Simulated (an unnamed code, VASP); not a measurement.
# Cross-check of PbC2 between VASP and the unnamed code, part 2 of 2

Wanted: the spread between two codes on one cell, functional and k mesh. The cell is invented: As first built, before any earlier steps moved the atoms: it takes the CaC2 structure with some of its atoms replaced by other elements, volume scaled by an estimate. It may not be a known or stable phase. The cell comes out of the VASP series on this material, whose earlier steps may have relaxed, scaled or displaced it; both programs get it as it stands.

VASP 6.6.1 and the unnamed code.

So far: The starting structure; the unnamed code: band structure, PBE-EpsX; VASP: band structure, PBE-EpsX.

**3. VASP: band structure, PBE-EpsX (continued)**

Level of this step: PBE-EpsX, exact-exchange share 1/7.131; plane waves and PAW (Pb_d, C); invented cell (VASP).

Numbers of over 12 decimals in the logs are rounded to 6 here.

From OUTCAR (step 3):

```text
ion  position               nearest neighbor table
   1  0.000  0.000  0.000-   2 2.74   3 2.74   2 2.99   3 2.99   2 2.99   2 2.99   2 2.99   3 2.99
                             3 2.99   3 2.99
   2  0.594  0.594  0.000-   3 1.27   1 2.74   1 2.99   1 2.99   1 2.99   1 2.99
   3  0.406  0.406  0.000-   2 1.27   1 2.74   1 2.99   1 2.99   1 2.99   1 2.99

  LATTYP: Found a body centered tetragonal cell.
 ALAT       =     4.1283697590
 C/A-ratio  =     1.6361463428

 Subroutine GETGRP returns: Found 16 space group operations
 (whereof 16 operations were pure point group operations)

The static configuration has the point symmetry D_4h.

 Found     18 irreducible k-points:

   k-points           NKPTS =     18   k-points in BZ     NKDIM =    125   number of bands    NBANDS=     15

   dimension x,y,z NGX =    36 NGY =   36 NGZ =   36
   dimension x,y,z NGXF=    72 NGYF=   72 NGZF=   72

   ENCUT  =  520.0 eV  38.22 Ry    6.18 a.u.   8.30  8.30  8.30*2*pi/ulx,y,z

   NELECT =      22.0000    total number of electrons

 k-points in reciprocal lattice and weights: Automatic mesh
   0.00000000  0.00000000  0.00000000       0.008
   0.20000000  0.00000000  0.00000000       0.064
   0.40000000  0.00000000 -0.00000000       0.064
   0.20000000  0.20000000  0.00000000       0.064
   0.40000000  0.20000000 -0.00000000       0.128
  -0.40000000  0.20000000  0.00000000       0.128
  -0.20000000  0.20000000  0.00000000       0.032
   0.40000000  0.40000000 -0.00000000       0.064
  -0.40000000  0.40000000  0.00000000       0.032
[...]
-0.40000000  0.40000000  0.40000000       0.032
  -0.40000000 -0.40000000  0.40000000       0.016

  exchange ACFDT corr.  =         0.00000000  see jH, gK, PRB 81, 115126

 average (electrostatic) potential at core
       1 -89.7171       2 -47.6071       3 -47.6071

 E-fermi :   3.1941

 k-point     1 :       0.0000    0.0000    0.0000
  band No.  band energies     occupation
    ...
      7      -4.6318      2.00000
      8      -0.8625      2.00000
      9       0.7268      2.00000
     10       0.7268      2.00000
     11       3.0751      2.00000
     12       7.9392      0.00000
     13       8.1222      0.00000
     14       8.1222      0.00000
     15       9.7015      0.00000

 k-point     2 :       0.2000    0.0000    0.0000
  band No.  band energies     occupation
    ...
      7      -4.9039      2.00000
      8      -0.8048      2.00000
      9       0.7078      2.00000
     10       0.8202      2.00000
     11       2.5438      2.00000
     12       7.2387      0.00000
     13       7.9637      0.00000
     14       8.0470      0.00000
     15       9.3364      0.00000

 k-point     3 :       0.4000    0.0000   -0.0000
  band No.  band energies     occupation
    ...
      7      -5.3375      2.00000
      8      -0.6356      2.00000
      9       0.1556      2.00000
     10       1.0028      2.00000
     11       2.4301      2.00000
     12       6.0753      0.00000
     13       7.2292      0.00000
     14       7.4502      0.00000
     15       9.9059      0.00000

  energy-cutoff  :      520.00
  volume of cell :       57.56
      direct lattice vectors                 reciprocal lattice vectors
    -2.064184879  2.064184879  3.377308542     0.000000000  0.242226365  0.148046882
     2.064184879 -2.064184879  3.377308542     0.242226365  0.000000000  0.148046882
     2.064184879  2.064184879 -3.377308542     0.242226365  0.242226365  0.000000000

 POSITION                                       TOTAL-FORCE (eV/Angst)
 -----------------------------------------------------------------------------------
      0.00000      0.00000      0.00000        -0.000000     -0.000000      0.000000
      0.00000      0.00000      4.01254         0.000000      0.000000     -0.478700
      0.00000      0.00000      2.74208        -0.000000     -0.000000      0.478700
 -----------------------------------------------------------------------------------
    total drift:                                0.000000      0.000000     -0.000000

  FREE ENERGIE OF THE ION-ELECTRON SYSTEM (eV)
  ---------------------------------------------------
  free  energy   TOTEN  =       -20.9156749919 eV

  energy  without entropy=      -20.9156749919  energy(sigma->0) =      -20.91567499

 total charge
# of ion       s       p       d       tot
------------------------------------------
    1        1.547   0.392   9.847  11.785
    2        0.947   1.521   0.000   2.468
    3        0.947   1.521   0.000   2.468
--------------------------------------------------
tot          3.441   3.433   9.847  16.721

[... 3 further parts left out ...]
```

**4. Comparison**

Known differences besides the PAW data sets themselves: exact exchange at q = 0 is treated differently, which shows on coarse meshes; VASP keeps PBE cores, the unnamed code makes them for the functional; the cutoff is 420 eV in the unnamed code and 520 eV in VASP; VASP takes a coarser grid for exact exchange (PRECFOCK = Fast). Total energies have different zeros and are not compared.

Compared:

```
                     quantity  unnamed  VASP  difference
gap over the path points (eV)   2.531  2.533      -0.002
```

Forces (eV/Å; atoms numbered as in POSCAR):

| atom | unnamed code x, y, z | VASP x, y, z |
| --- | --- | --- |
| Pb1 | 0.000, 0.000, 0.000 | 0.000, 0.000, 0.000 |
| C2 | 0.000, 0.000, -0.607 | 0.000, 0.000, -0.479 |
| C3 | 0.000, 0.000, 0.607 | 0.000, 0.000, 0.479 |

Levels at points of the path, from each program's valence-band top (eV; 4 filled, then empty):

```csv
k (reciprocal lattice),unnamed code,VASP
0.000 0.000 0.000,-4.16 -2.56 -2.56 -0.22 4.65 4.83,-4.15 -2.56 -2.56 -0.21 4.65 4.83
0.000 0.000 0.500,-5.17 -4.88 -3.62 -0.66 3.02 5.72,-5.17 -4.88 -3.63 -0.65 3.02 5.72
-0.187 0.187 0.500,-5.72 -4.46 -2.21 -0.67 3.57 4.16,-5.71 -4.47 -2.21 -0.67 3.57 4.16
-0.343 0.343 0.343,-6.14 -2.79 -2.09 -1.23 4.19 4.27,-6.14 -2.80 -2.10 -1.23 4.19 4.27
-0.137 0.137 0.137,-4.55 -2.29 -2.26 0.00 3.35 3.87,-4.54 -2.29 -2.27 0.00 3.35 3.87
0.000 0.000 0.000,-4.16 -2.56 -2.56 -0.22 4.65 4.83,-4.15 -2.56 -2.56 -0.21 4.65 4.83
0.500 0.500 -0.500,-6.74 -3.39 -3.39 -0.88 6.12 6.49,-6.73 -3.40 -3.40 -0.87 6.12 6.49
0.343 0.657 -0.343,-6.14 -2.79 -2.09 -1.23 4.19 4.27,-6.14 -2.80 -2.10 -1.23 4.19 4.27
0.000 0.500 0.000,-3.85 -3.31 -2.24 -0.79 2.53 3.78,-3.85 -3.31 -2.25 -0.80 2.53 3.78
0.250 0.250 0.250,-4.32 -4.32 -3.35 -2.73 4.24 4.24,-4.32 -4.32 -3.34 -2.73 4.24 4.24
```

The forces differ by 60 meV/Å r.m.s., which is 26.7 % of the r.m.s. force of 0.23 eV/Å (both taken over all components). Among the levels compared (up to four filled and three empty ones at each point), filled levels agree within 10 meV and empty ones within 4 meV.

**5. Further runs**

The difference is large enough to ask for its cause, so further runs change the set-up of one program at a time, as the table lists.

```
                                        run  r.m.s. force difference (% of the r.m.s. force)
                                   as above                                               27
         cores kept as stored, as VASP does                                               29
norm-conserving potentials (cutoff 1116 eV)                                              3.1
```

Wall times of the further runs, in the table's order: the unnamed code 32 s and the unnamed code 1.7 min, on 4 threads of Intel Xeon Platinum 8375C at 2.90GHz (Ice Lake), shared host.

**6. Results**

```yaml
r_m_s_force_difference_band_structure_pbe_epsx: 27 % of the r.m.s. force
```

**Reading.** The r.m.s. force difference is 27 % of the r.m.s. force (band structure, PBE-EpsX), beyond the 3 % picked in this series as the mark of a large difference. For band structure, PBE-EpsX: with norm-conserving potentials (cutoff 1116 eV) the r.m.s. force difference shrinks in size, from 27 to 3.1 % of the r.m.s. force. 1 further run on this material is not shown. How closely two codes agree says nothing of how well the functional describes the real material.

[Lines on the potential files, build, host, timing and source positions are cut from VASP's logs without a mark.]

[Logs are printed without paths, hosts, clocks, repeated set-up lines and the standing remarks that a program may print on its own settings, such as how far it seeks lower states.]

[Hosts, paths, dates, database ids (printed as entryN), source tags and the programs' standing remarks are cut or masked in the printed files.]
